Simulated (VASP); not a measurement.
# LaB2Rh2C (I4/mmm) in VASP: notebook, part 2 of 2

VASP 6.6.1.

## (3) Single point, PBEsol

This run uses another cell than the first one, of 12.69 Å³/atom.

Contents of INCAR:

```
SYSTEM = LaB2Rh2C
  PREC = Accurate
  ENCUT = 520
  EDIFF = 1E-6
  ISMEAR = 0
  SIGMA = 0.1
  LREAL = .FALSE.
  LASPH = .TRUE.
  NELM = 80
  ALGO = Normal
  ISIF = 2
  LWAVE = .FALSE.
  LCHARG = .TRUE.
  GGA = PS
  LELF = .TRUE.
  LVHAR = .TRUE.
  NBANDS = 34
```

Contents of KPOINTS:

```
regular mesh
0
G
  8 8 8
  0 0 0
```

Contents of POSCAR:

```
LaB2Rh2C
1.0
   -1.9255301248      1.9255301248      5.1323522348
    1.9255301248     -1.9255301248      5.1323522348
    1.9255301248      1.9255301248     -5.1323522348
B C La Rh
2 1 1 2
Direct
    0.3535438956      0.3535438956      0.0000000000
    0.6464561044      0.6464561044      0.0000000000
    0.5000000000      0.5000000000      0.0000000000
    0.0000000000      0.0000000000      0.0000000000
    0.2500000000      0.7500000000      0.5000000000
    0.7500000000      0.2500000000      0.5000000000
```

Potentials or basis: VASP PAW PBE potentials, release 64 (B, C, La, Rh_pv).

The run is started by

```sh
> cat potpaw_PBE.64/B/POTCAR potpaw_PBE.64/C/POTCAR potpaw_PBE.64/La/POTCAR potpaw_PBE.64/Rh_pv/POTCAR > POTCAR
> mpirun -np 1 vasp_std > vasp.out
```

It took 4.8 min on 1 thread of Intel Xeon 6975P-C (Granite Rapids), shared host; peak memory 0.45 GiB.

Results (log left out):

| Item | Value |
| --- | --- |
| Free energy | -48.9991 eV |
| Pressure | 0.0 GPa |
| Largest force | 0.035 eV/Å |
| Band gap on the k mesh | zero (an odd number of electrons rules out a gap without spin polarisation) |

Forces in eV/Å, atoms in the order of the input:
```
B    0.000  0.000 -0.035
B    0.000  0.000  0.035
C    0.000  0.000  0.000
La   0.000  0.000  0.000
Rh   0.000  0.000  0.000
Rh   0.000  0.000  0.000
```

Stress tensor (GPa, compression positive):
```
-0.07  0.00  0.00
 0.00 -0.07  0.00
 0.00  0.00  0.14
```

Levels at points of the mesh, in eV from the Fermi level:
```
           k point  band 24  band 25  band 26  band 27  band 28  band 29
(0.00, 0.00, 0.00)     0.02     0.02     0.02     0.05     1.39     2.80
(0.50, 0.00, 0.00)    -1.66    -1.26    -0.65     2.31     2.95     3.02
(0.50, 0.50, 0.00)    -0.76    -0.59    -0.58     0.25     2.01     2.78
(0.50, 0.50, 0.50)    -0.17     0.03     1.39     2.09     2.33     2.33
```

Caveat: the PAW data sets were made with another functional, which shifts forces and pressure a little; spin-orbit coupling is left out, which moves the levels of the heavy elements; an odd number of electrons without spin polarisation forces a metal; a magnetic or distorted state may lie lower.

## (4) Single point, PBEsol

This run uses another cell than the first one, of 12.68 Å³/atom.

Contents of INCAR:

```
SYSTEM = LaB2Rh2C
ALGO = Normal
EDIFF = 1E-6
ENCUT = 520
GGA = PS
ISIF = 2
ISMEAR = 0
LASPH = .TRUE.
LCHARG = .FALSE.
LREAL = .FALSE.
LWAVE = .FALSE.
NBANDS = 34
NELM = 80
PREC = Accurate
SIGMA = 0.05
```

Contents of KPOINTS:

```
k-points
0
G
  12 12 12
  0 0 0
```

Contents of POSCAR:

```
LaB2Rh2C
1.0
   -1.9253250728      1.9253250728      5.1329827280
    1.9253250728     -1.9253250728      5.1329827280
    1.9253250728      1.9253250728     -5.1329827280
B C La Rh
2 1 1 2
Direct
    0.3536243570      0.3536243570      0.0000000000
    0.6463756430      0.6463756430      0.0000000000
    0.5000000000      0.5000000000      0.0000000000
    0.0000000000      0.0000000000      0.0000000000
    0.2500000000      0.7500000000      0.5000000000
    0.7500000000      0.2500000000      0.5000000000
```

The run is started by

```sh
> cat potpaw_PBE.64/B/POTCAR potpaw_PBE.64/C/POTCAR potpaw_PBE.64/La/POTCAR potpaw_PBE.64/Rh_pv/POTCAR > POTCAR
> mpirun -np 1 vasp_std > vasp.out
```

Wall time 12 min (1 thread of Intel Xeon 6975P-C (Granite Rapids), shared host); peak memory 0.68 GiB.

Results (log left out):

| Property | Result |
| --- | --- |
| Free energy | -48.9931 eV |
| Pressure | 0.0 GPa |
| Largest force | 0.036 eV/Å |
| Band gap on the k mesh | zero (an odd number of electrons rules out a gap without spin polarisation) |

Forces on the atoms (eV/Å):
```
B    0.000  0.000 -0.036
B    0.000  0.000  0.036
C    0.000  0.000  0.000
La   0.000  0.000  0.000
Rh   0.000  0.000  0.000
Rh   0.000  0.000  0.000
```

Stress tensor (GPa, compression positive):
```
-0.04  0.00  0.00
 0.00 -0.04  0.00
 0.00  0.00  0.15
```

Levels at points of the mesh, in eV from the Fermi level:
| k point | band 23 | band 24 | band 25 | band 26 | band 27 | band 28 | band 29 | band 30 |
| --- | --- | --- | --- | --- | --- | --- | --- | --- |
| (0.00, 0.00, 0.00) | -0.61 | -0.02 | -0.02 | -0.02 | 0.01 | 1.36 | 2.75 | 3.40 |
| (0.50, 0.00, 0.00) | -1.92 | -1.69 | -1.30 | -0.68 | 2.28 | 2.92 | 2.99 | 3.10 |
| (0.50, 0.50, 0.00) | -0.93 | -0.79 | -0.62 | -0.61 | 0.21 | 1.98 | 2.75 | 2.86 |
| (0.50, 0.50, 0.50) | -0.21 | -0.21 | 0.00 | 1.36 | 2.05 | 2.30 | 2.30 | 2.92 |

Caveat: the PAW data sets were made with another functional, which shifts forces and pressure a little; spin-orbit coupling is left out, which moves the levels of the heavy elements; an odd number of electrons without spin polarisation forces a metal; a magnetic or distorted state may lie lower.

## (5) Relaxation of cell and atoms, PBEsol

Contents of INCAR:

```
SYSTEM = LaB2Rh2C
PREC = Accurate ; ENCUT = 600
EDIFF = 1E-6 ; ISMEAR = 0
SIGMA = 0.1 ; LREAL = .False.
LASPH = .True. ; NELM = 100
ALGO = Normal ; ISIF = 3
LWAVE = .False. ; LCHARG = .False.
GGA = PS ; IBRION = 2
NSW = 100 ; EDIFFG = -0.05
```

Contents of KPOINTS:

```
regular mesh
0
Gamma
  8 8 8
  0 0 0
```

Contents of POSCAR:

```
LaB2Rh2C
1.0
   -1.9587227900      1.9587227900      5.1970867800
    1.9587227900     -1.9587227900      5.1970867800
    1.9587227900      1.9587227900     -5.1970867800
B C La Rh
2 1 1 2
Direct
    0.3550290000      0.3550290000      0.0000000000
    0.6449710000      0.6449710000      0.0000000000
    0.5000000000      0.5000000000      0.0000000000
    0.0000000000      0.0000000000      0.0000000000
    0.2500000000      0.7500000000      0.5000000000
    0.7500000000      0.2500000000      0.5000000000
```

The run is started by

```sh
> cat potpaw_PBE.64/B/POTCAR potpaw_PBE.64/C/POTCAR potpaw_PBE.64/La/POTCAR potpaw_PBE.64/Rh_pv/POTCAR > POTCAR
> mpirun -np 1 vasp_std > vasp.out
```

It took 16 min on 1 thread of Intel Xeon 6975P-C (Granite Rapids), shared host; peak memory 0.5 GiB.

Results (log left out):

```
Free energy                           : -49.0058 eV
Relaxed volume                        : 12.67 Å³/atom
Relaxed cell                          : a = 5.814 Å, b = 5.814 Å, c = 5.814 Å, α = 141.36°, β = 141.36°, γ = 55.79°
Space group after relaxing (to 0.1 Å) : I4/mmm (No. 139)
Energy gained by relaxing             : 18.1 meV/atom
Ionic steps                           : 6
Pressure after relaxing               : 0.1 GPa
Largest force after relaxing          : 0.016 eV/Å
Band gap on the k mesh                : zero (an odd number of electrons rules out a gap without spin polarisation)
```

Forces in eV/Å, atoms in the order of the input:
```
B    0.000  0.000 -0.016
B    0.000  0.000  0.016
C    0.000  0.000  0.000
La   0.000  0.000  0.000
Rh   0.000  0.000  0.000
Rh   0.000  0.000  0.000
```

Stress tensor (GPa, compression positive):
```
 0.18  0.00  0.00
 0.00  0.18  0.00
 0.00  0.00 -0.10
```

Step by step:
```
step  energy change (eV)  largest force (eV/Å)  pressure (GPa)  volume (Å³)
   1              0.0000                0.3007           -8.48        79.76
   2              0.0561                0.2360           13.27        71.91
   3             -0.1052                0.3083            0.13        76.11
   4             -0.1052                0.3086            0.34        76.04
   5             -0.1066                0.1911           -0.01        76.04
   6             -0.1084                0.0159            0.09        76.04
```

Final structure:
```
B C La Rh
1.0
    -1.92346    1.92346    5.13824
     1.92346   -1.92346    5.13824
     1.92346    1.92346   -5.13824
B C La Rh
2 1 1 2
Cartesian
  0.0000 0.0000 3.6341
  0.0000 0.0000 6.6424
  0.0000 0.0000 5.1382
  0.0000 0.0000 0.0000
  1.9235 0.0000 2.5691
  0.0000 1.9235 2.5691
```

Levels at points of the mesh, in eV from the Fermi level:
| k point | band 22 | band 23 | band 24 | band 25 | band 26 | band 27 | band 28 | band 29 | band 30 |
| --- | --- | --- | --- | --- | --- | --- | --- | --- | --- |
| (0.00, 0.00, 0.00) | -0.57 | -0.57 | 0.02 | 0.03 | 0.03 | 0.05 | 1.40 | 2.77 | 3.44 |
| (0.50, 0.00, 0.00) | -2.16 | -1.89 | -1.67 | -1.27 | -0.66 | 2.31 | 2.96 | 3.02 | 3.14 |
| (0.50, 0.50, 0.00) | -1.35 | -0.90 | -0.77 | -0.59 | -0.58 | 0.25 | 2.02 | 2.78 | 2.90 |
| (0.50, 0.50, 0.50) | -0.40 | -0.17 | -0.17 | 0.03 | 1.40 | 2.08 | 2.33 | 2.33 | 2.96 |

Caveat: the PAW data sets were made with another functional, which shifts forces and pressure a little; spin-orbit coupling is left out, which moves the levels of the heavy elements; an odd number of electrons without spin polarisation forces a metal; a magnetic or distorted state may lie lower.

## (6) Overview

```csv
task,cell,k mesh,cutoff (eV),smearing,gap on the mesh (eV),pressure (GPa),largest force (eV/Å)
single point,"a = 5.889 Å, angles 141.1, 141.1, 56.1°, 6 atoms, atomic positions A",6 × 6 × 6,520,gaussian 0.1 eV,none,-8.4,0.29
single point,"a = 5.810 Å, angles 141.3, 141.3, 55.9°, 6 atoms, atomic positions B",8 × 8 × 8,520,gaussian 0.1 eV,none,0.0,0.04
single point,"a = 5.810 Å, angles 141.3, 141.3, 55.9°, 6 atoms, atomic positions C",12 × 12 × 12,520,gaussian 0.05 eV,none,0.0,0.04
relaxation of cell and atoms,"relaxed from a = 5.889 Å, angles 141.1, 141.1, 56.1°, 6 atoms, atomic positions A",8 × 8 × 8,600,gaussian 0.1 eV,none,0.1,0.02
```

Alike in all rows: level PBEsol; potentials or basis VASP PAW PBE potentials, release 64 (B, C, La, Rh_pv); no spin polarisation.

Caveats: the PAW data sets were made with another functional, which shifts forces and pressure a little; spin-orbit coupling is left out, which moves the levels of the heavy elements; an odd number of electrons without spin polarisation forces a metal; a magnetic or distorted state may lie lower; the cell stands under tension (at least some runs).

Absolute energies hang on the potentials; compare differences alone.
